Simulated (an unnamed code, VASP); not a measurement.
# MgCr2O4: VASP beside the unnamed code, part 2 of 2

Wanted: the spread between two codes on one cell, functional and k mesh. The cell is taken from a series of runs on this material, whose earlier steps may have relaxed, scaled, displaced or heated it; both programs get it as it stands.

VASP 6.6.1 and the unnamed code.

So far: Starting point; the unnamed code: relaxation of cell and atoms, BLYP with D3(BJ).

## 3. VASP: relaxation of cell and atoms, BLYP with D3(BJ)

Level of this step: BLYP with D3(BJ), spin-polarised from an antiferromagnetic start; plane waves and PAW (Mg, Cr_pv, O) (VASP).

The same cell, functional (in two slightly different forms), mesh and smearing now go to VASP, with its own data sets.

Lines of VASP's logs that name or quote its potential files are left out.

The input, INCAR:

```
SYSTEM = MgCr2O4
PREC = Accurate
ENCUT = 600
EDIFF = 1E-07
NELM = 200
ISMEAR = 0
SIGMA = 0.02
LREAL = .FALSE.
ALGO = Normal
GGA = B5
ALDAX = 1
AGGAX = 1
AGGAC = 1
ALDAC = 0
IVDW = 12
VDW_S6 = 1
VDW_S8 = 2.6996
VDW_A1 = 0.4298
VDW_A2 = 4.2359
NBANDS = 71
ISPIN = 2
MAGMOM = -0 -0 2.34 -2.34 2.34 -2.34 -0.01 0.01 -0.01 0.01 -0.01 0.01 -0.01 0.01
LASPH = .TRUE.
LMAXMIX = 4
LORBIT = 11
LWAVE = .FALSE.
LCHARG = .FALSE.
ISIF = 3
IBRION = 2
NSW = 80
EDIFFG = -0.005
GGA_COMPAT = .FALSE.
NELMIN = 4
KPAR = 4
```

The input, POSCAR:

```
MgCr2O4
1.0
   -2.9459950000      2.9459950000      4.1583850000
    2.9459950000     -2.9459950000      4.1583850000
    2.9459950000      2.9459950000     -4.1583850000
Mg Cr O
2 4 8
Direct
    0.7499999399      0.2499999399      0.5000000000
    0.0000000000      0.0000000000      0.0000000000
    0.3749998851      0.6249999699      0.7499999151
    0.3750000301      0.1249999452      0.7499999151
    0.8749998851      0.6249999699      0.2499999151
    0.3750000301      0.6249999452      0.2499999151
    0.1347999894      0.8664999754      0.2683000141
    0.6165000355      0.8482000214      0.2316999859
    0.5981999613      0.8664999754      0.7316999859
    0.6165000355      0.3848000496      0.7683000141
    0.6151999504      0.3834999645      0.2316999859
    0.1335000246      0.8652000106      0.7316999859
    0.1517999786      0.3834999645      0.7683000141
    0.1335000246      0.4018000387      0.2683000141
```

The input, KPOINTS:

```
Automatic mesh
0
Gamma
6 6 6
0 0 0
```

The projector-augmented-wave data sets are Mg, Cr_pv and O (PBE family, release 64).

Launch:

```bash
$ mpirun -np 4 vasp_std
```

Numbers of over 12 decimals in the logs are rounded to 6 here.

The program printed:

```text
[banner, memory and clock lines left out]
running    4 mpi-ranks, on    1 nodes
 distrk:  each k-point on    1 cores,    4 groups
 distr:  one band on    1 cores,    1 groups

 POSCAR found type information on POSCAR MgCrO
 POSCAR found :  3 types and      14 ions
|                                                                             |
|               ----> ADVICE to this user running VASP <----                  |
|                                                                             |
|     You enforced a specific xc type in the INCAR file but a different       |
|     [... a line on the potential file left out ...]
|     I HOPE YOU KNOW WHAT YOU ARE DOING!                                     |
|                                                                             |

 LDA part: xc-table for (Slater(with rela. corr.)+VWN5), standard interpolation
 POSCAR, INCAR and KPOINTS ok, starting setup
 FFT: planning ... GRIDC
 FFT: planning ... GRID_SOFT
 FFT: planning ... GRID
 WAVECAR not read
 entering main loop
       N       E                     dE             d eps       ncg     rms          rms(c)
DAV:   1     0.139061471230E+04    0.13906E+04   -0.56750E+04  8904   0.169E+03
DAV:   2     0.291129938515E+02   -0.13615E+04   -0.12588E+04  8840   0.495E+02
DAV:   3    -0.126377618112E+03   -0.15549E+03   -0.15087E+03  9350   0.177E+02
DAV:   4    -0.131042770011E+03   -0.46652E+01   -0.46391E+01  9429   0.314E+01
DAV:   5    -0.131140399396E+03   -0.97629E-01   -0.97590E-01 11667   0.415E+00    0.449E+01
DAV:   6    -0.110685415377E+03    0.20455E+02   -0.14916E+02 10564   0.710E+01    0.321E+01
DAV:   7    -0.106788592231E+03    0.38968E+01   -0.29744E+01  9655   0.536E+01    0.195E+01
DAV:   8    -0.106838336323E+03   -0.49744E-01   -0.41054E+00  9426   0.872E+00    0.105E+01
DAV:   9    -0.106830696352E+03    0.76400E-02   -0.17613E+00 11162   0.931E+00    0.412E+00
DAV:  10    -0.106651162160E+03    0.17953E+00   -0.52208E-01 10529   0.631E+00    0.966E-01
DAV:  11    -0.106658878454E+03   -0.77163E-02   -0.10631E-01  9395   0.134E+00    0.496E-01
DAV:  12    -0.106657441211E+03    0.14372E-02   -0.11880E-02 10962   0.790E-01    0.187E-01
DAV:  13    -0.106657424429E+03    0.16782E-04   -0.10960E-03  9899   0.175E-01    0.774E-02
DAV:  14    -0.106657446719E+03   -0.22290E-04   -0.18039E-04 11451   0.861E-02    0.327E-02
DAV:  15    -0.106657455275E+03   -0.85562E-05   -0.48622E-05  9378   0.493E-02    0.131E-02
DAV:  16    -0.106657456599E+03   -0.13239E-05   -0.23833E-06  9712   0.634E-03    0.534E-03
DAV:  17    -0.106657457049E+03   -0.44953E-06   -0.50945E-07  8712   0.542E-03    0.391E-03
DAV:  18    -0.106657457045E+03    0.35452E-08   -0.21894E-07  7768   0.313E-03
   1 F= -.11317195E+03 E0= -.11317195E+03  d E =-.113172E+03  mag=    -0.0000
[... from here on, the cycles between the ionic steps are left out ...]
   2 F= -.11320805E+03 E0= -.11320805E+03  d E =-.361060E-01  mag=    -0.0000
   3 F= -.11320874E+03 E0= -.11320874E+03  d E =-.367983E-01  mag=     0.0000
   4 F= -.11321126E+03 E0= -.11321126E+03  d E =-.251472E-02  mag=     0.0000
   5 F= -.11321126E+03 E0= -.11321126E+03  d E =-.251660E-02  mag=     0.0000
   6 F= -.11321378E+03 E0= -.11321378E+03  d E =-.251667E-02  mag=     0.0000
   7 F= -.11321899E+03 E0= -.11321899E+03  d E =-.773250E-02  mag=    -0.0000
   8 F= -.11321996E+03 E0= -.11321996E+03  d E =-.869400E-02  mag=    -0.0000
   9 F= -.11322103E+03 E0= -.11322103E+03  d E =-.977199E-02  mag=     0.0000
  10 F= -.11322096E+03 E0= -.11322096E+03  d E =0.709908E-04  mag=    -0.0000
 trial-energy change:    0.000071  1 .order    0.000071   -0.000418    0.000560
 step:   0.6783(harm=  0.6783)  dis= 0.00041  next Energy=  -113.221122 (dE=-0.892E-04)
 bond charge predicted
       N       E                     dE             d eps       ncg     rms          rms(c)
DAV:   1    -0.106760227396E+03    0.56605E-03   -0.50385E-02  8548   0.102E+00    0.164E-01
DAV:   2    -0.106759943284E+03    0.28411E-03   -0.11805E-03  9836   0.197E-01    0.981E-02
DAV:   3    -0.106759781444E+03    0.16184E-03   -0.14432E-04 10558   0.715E-02    0.501E-02
DAV:   4    -0.106759776646E+03    0.47972E-05   -0.44668E-05 10800   0.346E-02    0.259E-02
DAV:   5    -0.106759776749E+03   -0.10239E-06   -0.38198E-06  9408   0.110E-02    0.159E-02
DAV:   6    -0.106759776723E+03    0.26232E-07   -0.47624E-07  9475   0.341E-03
  11 F= -.11322112E+03 E0= -.11322112E+03  d E =-.887573E-04  mag=     0.0000
 curvature:  -0.45 expect dE=-0.753E-05 dE for cont linesearch -0.238E-06
 trial: gam= 0.09250 g(F)=  0.692E-06 g(S)=  0.159E-04 ort =-0.136E-04 (trialstep = 0.141E+01)
 search vector abs. value=  0.171E-04
 reached required accuracy - stopping structural energy minimisation
```

Parts of OUTCAR (step 3):

```text
ion  position               nearest neighbor table
   1  0.750  0.250  0.500-  10 1.93   8 1.93  11 1.93  13 1.93   2 3.61   2 3.61   2 3.61   2 3.61

  LATTYP: Found a body centered tetragonal cell.
 ALAT       =     5.8919900000
 C/A-ratio  =     1.4115383767

 Subroutine GETGRP returns: Found 16 space group operations
 (whereof  8 operations were pure point group operations)

The static configuration has the point symmetry D_2d.
 The point group associated with its full space group is D_4h.

 Found     30 irreducible k-points:

   k-points           NKPTS =     30   k-points in BZ     NKDIM =     30   number of bands    NBANDS=     71

   dimension x,y,z NGX =    48 NGY =   48 NGZ =   48
   dimension x,y,z NGXF=    96 NGYF=   96 NGZF=   96

   ENCUT  =  600.0 eV  44.10 Ry    6.64 a.u.  11.76 11.76 11.76*2*pi/ulx,y,z

   NELECT =     100.0000    total number of electrons

 k-points in reciprocal lattice and weights: Automatic mesh
   0.00000000  0.00000000  0.00000000       0.005
   0.16666667  0.00000000 -0.00000000       0.037
   0.33333333 -0.00000000  0.00000000       0.037
   0.50000000  0.00000000  0.00000000       0.019
   0.16666667  0.16666667 -0.00000000       0.037
   0.33333333  0.16666667  0.00000000       0.074
   0.50000000  0.16666667  0.00000000       0.074
  -0.33333333  0.16666667 -0.00000000       0.074
  -0.16666667  0.16666667  0.00000000       0.019
[...]
-0.33333333 -0.33333333  0.33333333       0.009
   0.50000000  0.50000000  0.50000000       0.005

 Edisp (eV)   -6.46017

 average (electrostatic) potential at core
       1 -34.3426       2 -34.3426       3 -70.4472       4 -70.4473       5 -70.4472
       6 -70.4473       7 -69.5265       8 -69.5265       9 -69.5265      10 -69.5265
      11 -69.5265      12 -69.5265      13 -69.5265      14 -69.5265

 E-fermi :   6.2611

 spin component 1
 k-point     1 :       0.0000    0.0000    0.0000
  band No.  band energies     occupation
    ...
     46       4.9225      1.00000
     47       5.3707      1.00000
     48       5.3716      1.00000
     49       5.7603      1.00000
     50       5.7618      1.00000
     51       7.8076      0.00000
     52       7.9602      0.00000
     53       8.1819      0.00000
     54       8.2246      0.00000
     55       8.6124      0.00000
    ...

 k-point     2 :       0.1667    0.0000   -0.0000
  band No.  band energies     occupation
    ...
     46       5.1078      1.00000
     47       5.4046      1.00000
     48       5.4249      1.00000
     49       5.7594      1.00000
     50       5.7679      1.00000
     51       7.8276      0.00000
     52       7.9402      0.00000
     53       8.1864      0.00000
     54       8.2296      0.00000
     55       8.5932      0.00000
    ...

 k-point     3 :       0.3333   -0.0000    0.0000
  band No.  band energies     occupation
    ...
     46       5.3938      1.00000
     47       5.4618      1.00000
     48       5.5189      1.00000
     49       5.7332      1.00000
     50       5.7639      1.00000
     51       7.8525      0.00000
     52       7.9059      0.00000
     53       8.2361      0.00000
     54       8.2430      0.00000
     55       8.5507      0.00000
    ...

 k-point     4 :       0.5000    0.0000    0.0000
  band No.  band energies     occupation
    ...
     46       5.4783      1.00000
     47       5.4838      1.00000
     48       5.6326      1.00000
     49       5.6893      1.00000
     50       5.7278      1.00000
     51       7.8607      0.00000
     52       7.8903      0.00000
     53       8.2552      0.00000
     54       8.3550      0.00000
     55       8.5047      0.00000
    ...

 k-point     5 :       0.1667    0.1667   -0.0000
  band No.  band energies     occupation
    ...
     46       5.2053      1.00000
     47       5.4567      1.00000
     48       5.5172      1.00000
     49       5.7767      1.00000
     50       5.8181      1.00000
     51       7.9269      0.00000
     52       8.0119      0.00000
     53       8.1614      0.00000
     54       8.2396      0.00000
     55       8.5263      0.00000
    ...

 k-point     6 :       0.3333    0.1667    0.0000
  band No.  band energies     occupation
    ...
     46       5.4575      1.00000
     47       5.5214      1.00000
     48       5.5714      1.00000
     49       5.7766      1.00000
     50       5.7828      1.00000
     51       7.9598      0.00000
     52       7.9674      0.00000
     53       8.2233      0.00000
     54       8.2921      0.00000
     55       8.4971      0.00000
    ...

 Edisp (eV)   -6.46135

  Total      -0.04333    -0.04333    -0.02923     0.00000     0.00000     0.00000
  in kB      -0.47712    -0.47712    -0.32181     0.00000     0.00000     0.00000
  external pressure =       -0.43 kB  Pullay stress =        0.00 kB

  energy-cutoff  :      600.00
  volume of cell :      145.51
      direct lattice vectors                 reciprocal lattice vectors
    -2.976079080  2.976079080  4.107121402     0.000000000  0.168006288  0.121739766
     2.976079080 -2.976079080  4.107121402     0.168006288  0.000000000  0.121739766
     2.976079080  2.976079080 -4.107121402     0.168006288  0.168006288  0.000000000

 POSITION                                       TOTAL-FORCE (eV/Angst)
 -----------------------------------------------------------------------------------
     -0.00000      2.97608      2.05356        -0.000000      0.000000      0.000000
      0.00000     -0.00000      0.00000        -0.000000      0.000000      0.000000
      2.97608      1.48804      1.02678        -0.000000      0.000000      0.000000
      1.48804      2.97608     -1.02678        -0.000000      0.000000      0.000000
     -0.00000      1.48804      5.13390        -0.000000      0.000000     -0.000000
      1.48804     -0.00000      3.08034        -0.000000      0.000000      0.000000
      2.97608     -1.34445      3.02929         0.000000     -0.001298     -0.000325
      1.34445      0.00000      5.08285         0.001298      0.000000     -0.000325
      2.97608      1.34445      3.02929        -0.000000      0.001298     -0.000325
      1.63163      2.97608      0.97573        -0.001298      0.000000     -0.000325
     -0.00000      1.34445      3.13139        -0.000000      0.001298      0.000325
      4.32053     -0.00000      1.07783         0.001298      0.000000      0.000325
      2.97608      1.63163     -0.97573         0.000000     -0.001298      0.000325
      1.63163     -0.00000      1.07783        -0.001298      0.000000      0.000325
 -----------------------------------------------------------------------------------
    total drift:                                0.000564      0.000564     -0.000038

  FREE ENERGIE OF THE ION-ELECTRON SYSTEM (eV)
  ---------------------------------------------------
  free  energy   TOTEN  =      -113.2211219740 eV

  energy  without entropy=     -113.2211219740  energy(sigma->0) =     -113.22112197

 reached required accuracy - stopping structural energy minimisation

 total charge
# of ion       s       p       d       tot
------------------------------------------
    1        0.163   0.185   0.080   0.428
    2        0.163   0.185   0.080   0.428
    3        0.274   6.337   4.081  10.692
    4        0.274   6.337   4.081  10.692
    5        0.274   6.337   4.081  10.692
    6        0.274   6.337   4.081  10.692
    7        1.543   3.533   0.000   5.076
    8        1.543   3.533   0.000   5.076
    9        1.543   3.533   0.000   5.076
   10        1.543   3.533   0.000   5.076
   11        1.543   3.533   0.000   5.076
   12        1.543   3.533   0.000   5.076
   13        1.543   3.533   0.000   5.076
   14        1.543   3.533   0.000   5.076
--------------------------------------------------
tot         13.769  53.980  16.483  84.232

 magnetization (x)
# of ion       s       p       d       tot
------------------------------------------
    1        0.000   0.000   0.000   0.000
    2        0.000   0.000   0.000   0.000
    3        0.014   0.018   2.678   2.710
    4       -0.014  -0.018  -2.678  -2.710
    5        0.014   0.018   2.678   2.710
    6       -0.014  -0.018  -2.678  -2.710
    7        0.000  -0.009   0.000  -0.009
    8       -0.000   0.009   0.000   0.009
    9        0.000  -0.009   0.000  -0.009
   10       -0.000   0.009   0.000   0.009
   11        0.000  -0.009   0.000  -0.009
   12       -0.000   0.009   0.000   0.009
   13        0.000  -0.009   0.000  -0.009
   14       -0.000   0.009   0.000   0.009
--------------------------------------------------
tot          0.000   0.000   0.000   0.000

[... 6 further parts left out ...]
```

The magnetic state follows from one typed start and may not be the lowest. The PAW data sets were made with PBE, which is usual practice but a small mismatch for other functionals. The run keeps the 16 symmetry operations of its start, so it cannot find a distortion of lower symmetry.

## 4. Side by side

Known differences besides the potentials themselves: VASP starts from the moments at which the unnamed code ended; the data sets hold 124 valence electrons in the unnamed code (on its default PAW (the set named soft_2) files) and 100 in VASP; the cutoff is 420 eV in the unnamed code and 600 eV in VASP; the unnamed code makes its cores anew for this functional, VASP keeps those of its PBE data sets; VASP's log shows a relativistic correction to its local exchange, the unnamed code's none; the unnamed code adds a Pulay correction to the stress that steers its cell, VASP none; site moments are counted in spheres of each program's own size. Total energies have different zeros and are not compared.

Compared:

```
                                         quantity  unnamed   VASP  difference
                                      volume (Å³)  145.30  145.51     -0.14 %
edge a after relaxation, in the typed setting (Å)   5.878   5.881     -0.04 %
                               moment on Cr4 (μB)   -2.34   -2.71       +0.37
                               moment on Cr3 (μB)    2.34    2.71       -0.37
                               moment on Cr6 (μB)   -2.34   -2.71       +0.37
                               moment on Cr5 (μB)    2.34    2.71       -0.37
```

## 5. What came out

```yaml
difference_in_volume_relaxation_of_cell_and_atoms_blyp_with_d3_bj: -0.14 %
```

In words: The difference in volume is -0.14 % (relaxation of cell and atoms, BLYP with D3(BJ)), within the 1.2 % picked in this series as the mark of a large difference, as far as the stopping tolerances let one tell. The data sets hold unlike numbers of valence electrons (124 in the unnamed code and 100 in VASP), so part of the differences may come from the potentials. Such differences can come from data sets, numerical settings and the points named under the comparisons, not from the functional's error against experiment.

[Lines on the potential files, build, host, timing and source positions are cut from VASP's logs without a mark.]

[Logs are printed without paths, hosts, clocks, repeated set-up lines and the standing remarks that a program may print on its own settings, such as how far it seeks lower states.]

[Hosts, paths, dates, database ids (printed as entryN), source tags and the programs' standing remarks are cut or masked in the printed files.]

[VASP runs that did not converge can be left out without a line of their own.]
